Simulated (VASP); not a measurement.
The system is Sr3Hg.

```
Hg Sr
1.0
     5.51300    0.00000    0.00000
     0.00000    5.51300    0.00000
     0.00000    0.00000    5.51300
Hg Sr
1 3
Direct
  0.00000 0.00000 0.00000
  0.00000 0.50000 0.50000
  0.50000 0.00000 0.50000
  0.50000 0.50000 0.00000
```

The cell comes from a database or a generator and needn't be the stable form of this composition.

| Property | Result |
| --- | --- |
| Program | VASP 6.6.1 |
| Task | single point |
| Functional | PBE |
| Potentials or basis | VASP PAW PBE potentials, release 64 (Hg, Sr_sv) |
| Cutoff | 520 eV |
| k mesh | 5 × 5 × 5 |
| Occupations | fermi-dirac, width 0.05 eV |
| Spin | no spin polarisation |

On this cell: pressure -0.1 GPa; largest force zero by symmetry; band gap on the k mesh none (metal or under the smearing width).

The same run follows on a disturbed copy (atoms moved at random, drawn with an rms of 0.05 Å):

```
Hg Sr
1.0
     5.51300    0.00000    0.00000
     0.00000    5.51300    0.00000
     0.00000    0.00000    5.51300
Hg Sr
1 3
Direct
  0.98863 0.99859 0.99865
  0.00136 0.49800 0.49487
  0.49684 0.99830 0.50074
  0.50356 0.49149 0.00085
```

**Question.** What does the disturbed cell give?

**Answer.** The energy (extrapolated to zero smearing) moves by +0.6 meV/atom; pressure -0.1 GPa; largest force 0.081 eV/Å; band gap on the k mesh none (metal or under the smearing width).

Forces on the atoms (eV/Å):
```
Hg   0.007  0.007  0.007
Sr  -0.052  0.014  0.045
Sr   0.040 -0.069  0.014
Sr   0.005  0.049 -0.065
```

Cost: of two timed runs behind this (PBE single point; inputs of 4 atoms), the shorter took 76 s of wall time and the longer 6.8 min, on one MPI rank of AMD EPYC 7R43 (Zen 3). Launch command: `mpirun -np 1 vasp_std > vasp.out`. The hosts were shared with other jobs, which can slow a run.
